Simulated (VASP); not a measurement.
# EuCd2As2: zone-centre modes, functional by functional, part 2 of 3

How much do the zone-centre frequencies of EuCd2As2 depend on the functional? The starting structure is a computed structure from the Materials Project. These runs hold a net moment, 7.0 μB a cell; other magnetic orders aren't tried here, so this need not be the state that the crystal takes.

VASP 6.6.1.

## Step 2: Modes with LDA (continued)

Level of this step: LDA, spin-polarised from a ferromagnetic start; plane waves and PAW (Eu, Cd, As) (VASP).

From OUTCAR (step 2):

```text
ion  position               nearest neighbor table
   1  0.000  0.000  0.000-   4 3.01   5 3.01   4 3.01   5 3.01   5 3.01   4 3.01   2 3.57   3 3.57
                             2 3.57   3 3.57   2 3.57   3 3.57
   2  0.333  0.667  0.637-   5 2.67   5 2.67   5 2.67   4 2.80   3 3.16   3 3.16   3 3.16   1 3.57
                             1 3.57   1 3.57
   3  0.667  0.333  0.363-   4 2.67   4 2.67   4 2.67   5 2.80   2 3.16   2 3.16   2 3.16   1 3.57
                             1 3.57   1 3.57
   4  0.333  0.667  0.236-   3 2.67   3 2.67   3 2.67   2 2.80   1 3.01   1 3.01   1 3.01
   5  0.667  0.333  0.764-   2 2.67   2 2.67   2 2.67   3 2.80   1 3.01   1 3.01   1 3.01

  LATTYP: Found a hexagonal cell.
 ALAT       =     4.3700716704
 C/A-ratio  =     1.5956004548

 Subroutine GETGRP returns: Found 12 space group operations
 (whereof 12 operations were pure point group operations)

The static configuration has the point symmetry D_3d.

 Found     62 irreducible k-points:

   k-points           NKPTS =     62   k-points in BZ     NKDIM =     62   number of bands    NBANDS=     39

   dimension x,y,z NGX =    30 NGY =   30 NGZ =   48
   dimension x,y,z NGXF=    60 NGYF=   60 NGZF=   96

   ENCUT  =  450.0 eV  33.07 Ry    5.75 a.u.   7.56  7.56 12.06*2*pi/ulx,y,z

   NELECT =      51.0000    total number of electrons

 k-points in reciprocal lattice and weights: Automatic mesh
   0.00000000  0.00000000  0.00000000       0.002
   0.11111111 -0.00000000  0.00000000       0.012
   0.22222222 -0.00000000  0.00000000       0.012
   0.33333333 -0.00000000  0.00000000       0.012
   0.44444444 -0.00000000  0.00000000       0.012
   0.11111111  0.11111111  0.00000000       0.012
   0.22222222  0.11111111  0.00000000       0.025
   0.33333333  0.11111111  0.00000000       0.025
   0.44444444  0.11111111  0.00000000       0.012
[...]
0.33333333  0.22222222  0.50000000       0.025
   0.33333333  0.33333333  0.50000000       0.004

 average (electrostatic) potential at core
       1 -38.4989       2 -38.4308       3 -38.4254       4 -50.3838       5 -50.3946

 E-fermi :   4.0147

 spin component 1
 k-point     1 :       0.0000    0.0000    0.0000
  band No.  band energies     occupation
    ...
     23       3.5950      1.00028
     24       3.7232      1.00957
     25       3.7944      1.02903
     26       3.7944      1.02903
     27       3.8373      1.03516
     28       4.2257     -0.03153
     29       4.3249     -0.00637
     30       4.3249     -0.00637
     31       4.3822     -0.00144
     32       5.1907     -0.00000
    ...

 k-point     2 :       0.1111   -0.0000    0.0000
  band No.  band energies     occupation
    ...
     24       3.7823      1.02542
     25       3.7922      1.02839
     26       3.8352      1.03533
     27       3.8530      1.03142
     28       3.9769      0.70590
     29       4.0987      0.09883
     30       4.4250     -0.00038
     31       4.6389     -0.00000
     32       5.3345     -0.00000
     33       5.8678     -0.00000
    ...

 k-point     3 :       0.2222   -0.0000    0.0000
  band No.  band energies     occupation
    ...
     25       3.7775      1.02393
     26       3.8253      1.03525
     27       3.8284      1.03541
     28       3.8907      0.99655
     29       3.9368      0.88054
     30       4.5928     -0.00000
     31       4.9108     -0.00000
     32       6.1063     -0.00000
     33       6.4048     -0.00000
     34       6.8027     -0.00000
    ...

 k-point     4 :       0.3333   -0.0000    0.0000
  band No.  band energies     occupation
    ...
     25       3.7763      1.02356
     26       3.8008      1.03080
     27       3.8181      1.03445
     28       3.8548      1.03069
     29       3.9105      0.95787
     30       4.2845     -0.01447
     31       5.4126     -0.00000
     32       6.7286     -0.00000
     33       6.7674     -0.00000
     34       7.1843      0.00000
    ...

 k-point     5 :       0.4444   -0.0000    0.0000
  band No.  band energies     occupation
    ...
     25       3.7841      1.02597
     26       3.7892      1.02752
     27       3.8087      1.03271
     28       3.8515      1.03200
     29       3.9109      0.95712
     30       4.0488      0.31282
     31       5.8636     -0.00000
     32       6.2050     -0.00000
     33       7.2741      0.00000
     34       7.4564      0.00000
    ...

 k-point     6 :       0.1111    0.1111    0.0000
  band No.  band energies     occupation
    ...
     24       3.7667      1.02063
     25       3.7922      1.02839
     26       3.8243      1.03517
     27       3.8451      1.03392
     28       3.8691      1.02183
     29       4.0709      0.20636
     30       4.5878     -0.00000
     31       5.1673     -0.00000
     32       5.3579     -0.00000
     33       6.2677     -0.00000
    ...

  Total       -0.0370293     -0.0370293     -0.0868160     -0.0000000     -0.0000000      0.0000000
  in kB       -0.5144407     -0.5144407     -1.2061188     -0.0000000     -0.0000000      0.0000000
  external PRESSURE =      -0.7450001 kB  Pullay stress =       0.0000000 kB

  energy-cutoff  :      450.00
  volume of cell :      115.32
      direct lattice vectors                 reciprocal lattice vectors
     4.370071670  0.000000000  0.000000000     0.228829199  0.132114600  0.000000000
    -2.185035835  3.784593083  0.000000000     0.000000000  0.264229199  0.000000000
     0.000000000  0.000000000  6.972888345     0.000000000  0.000000000  0.143412593

 POSITION                                       TOTAL-FORCE (eV/Angst)
 -----------------------------------------------------------------------------------
      0.00000      0.00000      0.00000         0.000000      0.000000     -0.014527
     -0.00000      2.52306      4.44134        -0.000000      0.000000     -0.024492
      2.18504      1.26153      2.53154         0.000000     -0.000000     -0.010266
     -0.00000      2.52306      1.62978        -0.000000      0.000000      0.076513
      2.18504      1.26153      5.32810         0.000000      0.000000     -0.027228
 -----------------------------------------------------------------------------------
    total drift:                                0.000000     -0.000000      0.000155

  FREE ENERGIE OF THE ION-ELECTRON SYSTEM (eV)
  ---------------------------------------------------
  free  energy   TOTEN  =       -28.5165398489 eV

  energy  without entropy=      -28.5553004109  energy(sigma->0) =      -28.52946004

 Eigenvectors and eigenvalues of the dynamical matrix
 ----------------------------------------------------

   1 f  =    5.475643 THz    34.404479 2PiTHz  182.647786 cm-1    22.645429 meV
[...]
2.185036  1.261531  2.531544    -0.355571   -0.000012    0.000000
     -0.000000  2.523062  1.644785     0.591396    0.000020    0.000000
      2.185036  1.261531  5.328103     0.591396    0.000020   -0.000000

   4 f  =    5.111433 THz    32.116079 2PiTHz  170.499042 cm-1    21.139178 meV
             X         Y         Z           dx          dy          dz
      0.000000  0.000000  0.000000    -0.000008    0.218264   -0.000000
     -0.000000  2.523062  4.441345    -0.000012    0.355571    0.000000
      2.185036  1.261531  2.531544    -0.000012    0.355571    0.000000
     -0.000000  2.523062  1.644785     0.000020   -0.591396    0.000000
      2.185036  1.261531  5.328103     0.000020   -0.591396   -0.000000

   5 f  =    4.868233 THz    30.588007 2PiTHz  162.386758 cm-1    20.133383 meV
             X         Y         Z           dx          dy          dz
      0.000000  0.000000  0.000000    -0.000000    0.000000   -0.000000
     -0.000000  2.523062  4.441345    -0.000000    0.000000    0.157428
      2.185036  1.261531  2.531544    -0.000000    0.000000   -0.157428
     -0.000000  2.523062  1.644785     0.000000   -0.000000   -0.689359
      2.185036  1.261531  5.328103     0.000000   -0.000000    0.689359

   6 f  =    4.017365 THz    25.241851 2PiTHz  134.004883 cm-1    16.614481 meV
             X         Y         Z           dx          dy          dz
      0.000000  0.000000  0.000000    -0.000000   -0.000000   -0.045335
     -0.000000  2.523062  4.441345    -0.000000    0.000000    0.462273
      2.185036  1.261531  2.531544     0.000000   -0.000000    0.462273
     -0.000000  2.523062  1.644785     0.000000    0.000000   -0.534112
      2.185036  1.261531  5.328103     0.000000    0.000000   -0.534112

   7 f  =    3.380741 THz    21.241824 2PiTHz  112.769392 cm-1    13.981616 meV
             X         Y         Z           dx          dy          dz
      0.000000  0.000000  0.000000    -0.000000   -0.000000   -0.842743
     -0.000000  2.523062  4.441345     0.000000    0.000000    0.269392
      2.185036  1.261531  2.531544     0.000000   -0.000000    0.269392
     -0.000000  2.523062  1.644785    -0.000000    0.000000    0.268924
      2.185036  1.261531  5.328103    -0.000000    0.000000    0.268924

   8 f  =    2.965184 THz    18.630803 2PiTHz   98.907903 cm-1    12.263012 meV
             X         Y         Z           dx          dy          dz
      0.000000  0.000000  0.000000    -0.000000    0.000000    0.000000
     -0.000000  2.523062  4.441345     0.000000   -0.000000   -0.689359
      2.185036  1.261531  2.531544     0.000000    0.000000    0.689359
     -0.000000  2.523062  1.644785    -0.000000   -0.000000   -0.157428
      2.185036  1.261531  5.328103     0.000000    0.000000    0.157428

   9 f  =    2.697709 THz    16.950206 2PiTHz   89.985891 cm-1    11.156824 meV
             X         Y         Z           dx          dy          dz
      0.000000  0.000000  0.000000     0.813308   -0.000011   -0.000000
     -0.000000  2.523062  4.441345    -0.401197    0.000005   -0.000000
      2.185036  1.261531  2.531544    -0.401197    0.000005    0.000000
     -0.000000  2.523062  1.644785    -0.091134    0.000001    0.000000
      2.185036  1.261531  5.328103    -0.091134    0.000001    0.000000

  10 f  =    2.697709 THz    16.950206 2PiTHz   89.985891 cm-1    11.156824 meV
             X         Y         Z           dx          dy          dz
      0.000000  0.000000  0.000000     0.000011    0.813308   -0.000000
     -0.000000  2.523062  4.441345    -0.000005   -0.401197    0.000000
      2.185036  1.261531  2.531544    -0.000005   -0.401197   -0.000000
     -0.000000  2.523062  1.644785    -0.000001   -0.091134   -0.000000
      2.185036  1.261531  5.328103    -0.000001   -0.091134   -0.000000

  11 f  =    1.941406 THz    12.198212 2PiTHz   64.758326 cm-1     8.029006 meV
             X         Y         Z           dx          dy          dz
      0.000000  0.000000  0.000000     0.000000   -0.000000   -0.000000
     -0.000000  2.523062  4.441345     0.589150    0.000022   -0.000000
      2.185036  1.261531  2.531544    -0.589150   -0.000022   -0.000000
     -0.000000  2.523062  1.644785    -0.391027   -0.000015   -0.000000
      2.185036  1.261531  5.328103     0.391027    0.000015   -0.000000

  12 f  =    1.941406 THz    12.198212 2PiTHz   64.758326 cm-1     8.029006 meV
             X         Y         Z           dx          dy          dz
      0.000000  0.000000  0.000000    -0.000000    0.000000   -0.000000
     -0.000000  2.523062  4.441345    -0.000022    0.589150   -0.000000
      2.185036  1.261531  2.531544     0.000022   -0.589150   -0.000000
     -0.000000  2.523062  1.644785     0.000015   -0.391027   -0.000000
      2.185036  1.261531  5.328103    -0.000015    0.391027   -0.000000

  13 f/i=    0.003126 THz     0.019644 2PiTHz    0.104285 cm-1     0.012930 meV
             X         Y         Z           dx          dy          dz
      0.000000  0.000000  0.000000     0.000000    0.000000   -0.536403
     -0.000000  2.523062  4.441345     0.000000    0.000000   -0.462311
      2.185036  1.261531  2.531544     0.000000    0.000000   -0.462311
     -0.000000  2.523062  1.644785     0.000000    0.000000   -0.377365
      2.185036  1.261531  5.328103     0.000000    0.000000   -0.377365

  14 f/i=    0.007134 THz     0.044825 2PiTHz    0.237970 cm-1     0.029505 meV
             X         Y         Z           dx          dy          dz
      0.000000  0.000000  0.000000    -0.478878    0.248126   -0.000000
     -0.000000  2.523062  4.441345    -0.409404    0.212128   -0.000000
      2.185036  1.261531  2.531544    -0.409404    0.212128   -0.000000
     -0.000000  2.523062  1.644785    -0.334519    0.173327   -0.000000
      2.185036  1.261531  5.328103    -0.334519    0.173327   -0.000000

  15 f/i=    0.007134 THz     0.044825 2PiTHz    0.237970 cm-1     0.029505 meV
             X         Y         Z           dx          dy          dz
      0.000000  0.000000  0.000000     0.248126    0.478878    0.000000
     -0.000000  2.523062  4.441345     0.212128    0.409404    0.000000
      2.185036  1.261531  2.531544     0.212128    0.409404    0.000000
     -0.000000  2.523062  1.644785     0.173327    0.334519    0.000000
      2.185036  1.261531  5.328103     0.173327    0.334519    0.000000

 ELASTIC MODULI CONTR FROM IONIC RELAXATION (kBar)
 Direction    XX          YY          ZZ          XY          YZ          ZX
 --------------------------------------------------------------------------------
 XX        -139.3544     71.9852     -3.2073     -0.0000     91.8289      0.0000
 YY          71.9852   -139.3544     -3.2073      0.0000    -91.8289     -0.0000
 ZZ          -3.2073     -3.2073   -186.9192      0.0000      0.0000     -0.0000
 XY          -0.0000      0.0000      0.0000   -105.6698      0.0000     91.8289
 YZ          91.8289    -91.8289      0.0000      0.0000   -112.6158     -0.0000
 ZX           0.0000     -0.0000     -0.0000     91.8289     -0.0000   -112.6158
 --------------------------------------------------------------------------------

 total charge
# of ion       s       p       d       f       tot
--------------------------------------------------
    1        2.028   5.690   0.387   6.659  14.765
    2        0.491   0.362   9.517   0.000  10.370
    3        0.491   0.362   9.517   0.000  10.370
    4        1.231   1.576   0.025   0.000   2.833
    5        1.231   1.576   0.025   0.000   2.833
--------------------------------------------------
tot          5.473   9.568  19.470   6.659  41.170

 magnetization (x)
# of ion       s       p       d       f       tot
--------------------------------------------------
    1       -0.007  -0.085   0.078   6.615   6.602
    2        0.004   0.000   0.001   0.000   0.006
    3        0.004   0.000   0.001   0.000   0.006
    4       -0.002  -0.018   0.005   0.000  -0.015
    5       -0.002  -0.018   0.005   0.000  -0.015
--------------------------------------------------
tot         -0.002  -0.119   0.090   6.615   6.584

[... 6 further parts left out ...]
```

The last energy, forces, stress and levels in OUTCAR belong to the last displaced cell, not to the cell of POSCAR. Without U or exact exchange the f electrons of Eu come out too delocalised, which can shrink the cell and pin f bands at the Fermi level. The PAW data sets were made with PBE, a small mismatch for LDA.

LDA: the zone-centre modes are Eg (2) 182.6, Eu (2) 170.5, A1g (2) 162.4, A2u (2) 134.0, A2u (1) 112.8, A1g (1) 98.9, Eu (1) 90.0, Eg (1) 64.8 cm⁻¹.

## Step 3: Modes with LDA at the given cell

The atoms were first relaxed in the fixed cell, in a run that isn't shown.

INCAR reads:

```
SYSTEM = EuCd2As2
PREC = Accurate
ENCUT = 450
EDIFF = 1E-08
NELM = 150
ISMEAR = 1
SIGMA = 0.15
LREAL = .FALSE.
ALGO = Normal
GGA = CA
NBANDS = 39
ISPIN = 2
MAGMOM = 7 0 0 0 0
LASPH = .TRUE.
LMAXMIX = 6
AMIX = 0.2
BMIX = 1E-04
AMIX_MAG = 0.8
BMIX_MAG = 1E-04
LORBIT = 11
LWAVE = .FALSE.
LCHARG = .FALSE.
KPAR = 8
IBRION = 6
NFREE = 2
POTIM = 0.015
NSW = 1
ISIF = 2
```

POSCAR reads:

```
EuCd2As2
1.0
    4.4703698436      0.0000000000      0.0000000000
   -2.2351849218      3.8714538489      0.0000000000
    0.0000000000      0.0000000000      7.2775669900
Eu Cd As
1 2 2
Direct
    0.0000000000      0.0000000000      0.0000000000
    0.3333333333      0.6666666667      0.6357685064
    0.6666666667      0.3333333333      0.3642314936
    0.3333333333      0.6666666667      0.2425782075
    0.6666666667      0.3333333333      0.7574217925
```

KPOINTS reads:

```
Automatic mesh
0
Gamma
9 9 6
0 0 0
```

Potentials, in the order of the species: Eu, Cd and As (PBE family, release 64).

Run with:

```console
mpirun -np 8 vasp_std
```

The program printed:

```text
[banner, memory and clock lines left out]
running    8 mpi-ranks, on    1 nodes
[...]
[... a notice as in an earlier step ...]

 [... a notice as in an earlier step ...]

 LDA part: xc-table for (Slater(with rela. corr.)+CA(PZ))
 , standard interpolation
 POSCAR, INCAR and KPOINTS ok, starting setup
[...]
entering main loop
       N       E                     dE             d eps       ncg     rms          rms(c)
DAV:   1     0.323327740746E+03    0.32333E+03   -0.19869E+04 14371   0.401E+03
DAV:   2     0.124763901961E+02   -0.31085E+03   -0.28312E+03 14713   0.527E+02
DAV:   3    -0.242787773850E+02   -0.36755E+02   -0.36061E+02 13666   0.117E+02
DAV:   4    -0.278138236433E+02   -0.35350E+01   -0.35150E+01 18766   0.260E+01
[...]
DAV:  21    -0.283643463780E+02   -0.34397E-07   -0.22555E-07 15379   0.670E-03    0.237E-03
DAV:  22    -0.283643463626E+02    0.15455E-07   -0.27647E-08 10262   0.314E-03    0.108E-03
DAV:  23    -0.283643463630E+02   -0.42928E-09   -0.14444E-08  8286   0.189E-03
   1 F= -.28364346E+02 E0= -.28378682E+02  d E =0.430079E-01  mag=     6.9746
[... from here on, the cycles between the ionic steps are left out ...]
   2 F= -.28364083E+02 E0= -.28378416E+02  d E =0.430006E-01  mag=     6.9746
   3 F= -.28364083E+02 E0= -.28378416E+02  d E =0.430006E-01  mag=     6.9746
   4 F= -.28363917E+02 E0= -.28378250E+02  d E =0.429991E-01  mag=     6.9746
   5 F= -.28363917E+02 E0= -.28378251E+02  d E =0.429997E-01  mag=     6.9746
   6 F= -.28363922E+02 E0= -.28378257E+02  d E =0.430052E-01  mag=     6.9746
   7 F= -.28363922E+02 E0= -.28378257E+02  d E =0.430059E-01  mag=     6.9746
   8 F= -.28364026E+02 E0= -.28378354E+02  d E =0.429855E-01  mag=     6.9746
   9 F= -.28363936E+02 E0= -.28378279E+02  d E =0.430288E-01  mag=     6.9746
  10 F= -.28363843E+02 E0= -.28378177E+02  d E =0.430010E-01  mag=     6.9746
  11 F= -.28363843E+02 E0= -.28378177E+02  d E =0.430004E-01  mag=     6.9746
  12 F= -.28363899E+02 E0= -.28378221E+02  d E =0.429650E-01  mag=     6.9744
  13 F= -.28363927E+02 E0= -.28378274E+02  d E =0.430396E-01  mag=     6.9749
 Finite differences progress:
  Degree of freedom:   6/  6
  Displacement:        2/  2
  Total:              12/ 12
```

Elapsed: 17 min, on 8 MPI ranks of Intel Xeon 6975P-C (Granite Rapids), shared host; peak memory 18 GiB; 1.8 h of CPU time.

OUTCAR, selected parts (step 3):

```text
  Total       -3.5196558     -3.5196558     -3.8698777      0.0000000      0.0000000      0.0000000
  in kB      -44.7720542    -44.7720542    -49.2270789      0.0000000      0.0000000      0.0000000
  external PRESSURE =     -46.2570625 kB  Pullay stress =       0.0000000 kB

 POSITION                                       TOTAL-FORCE (eV/Angst)
 -----------------------------------------------------------------------------------
      0.00000      0.00000      0.00000         0.000000     -0.000000     -0.006633
     -0.00000      2.58097      4.62685        -0.000000      0.000000     -0.014892
      2.23518      1.29048      2.65072         0.000000     -0.000000     -0.010724
     -0.00000      2.58097      1.75038        -0.000000      0.000000      0.056237
      2.23518      1.29048      5.51219         0.000000     -0.000000     -0.023988
 -----------------------------------------------------------------------------------
    total drift:                               -0.000000      0.000000     -0.000056

  FREE ENERGIE OF THE ION-ELECTRON SYSTEM (eV)
  ---------------------------------------------------
  free  energy   TOTEN  =       -28.3639271535 eV

  energy  without entropy=      -28.4069667311  energy(sigma->0) =      -28.37827368

 magnetization (x)
# of ion       s       p       d       f       tot
--------------------------------------------------
    1       -0.007  -0.087   0.065   6.654   6.625
    2        0.004  -0.001   0.000   0.000   0.004
    3        0.004  -0.001   0.000   0.000   0.004
    4       -0.001  -0.018   0.003   0.000  -0.016
    5       -0.001  -0.018   0.003   0.000  -0.016
--------------------------------------------------
tot         -0.001  -0.125   0.072   6.654   6.600

[... 1 part as in an earlier step ...]

[... 2 further parts left out ...]
[key lines of the parts left out:]
E-fermi :   3.3380
```

The last energy, forces and stress in OUTCAR belong to the last displaced cell, not to that of POSCAR.

With LDA at the given cell the modes are at the top Eg (2) 157.9, Eu (2) 146.1 cm⁻¹, at the bottom Eu (1) 71.1, Eg (1) 56.4 cm⁻¹, with 4 more of the listed ones between; the largest shift is -24.7 cm⁻¹, in Eg (2), from LDA.

(Continued in part 3 of 3.)

[Lines on the potential files, build, host, timing and source positions are cut from VASP's logs without a mark.]

[Logs are printed without paths, hosts, clocks, repeated set-up lines and the standing remarks that a program may print on its own settings, such as how far it seeks lower states.]

[Hosts, paths, dates, database ids (printed as entryN), source tags and the programs' standing remarks are cut or masked in the printed files.]
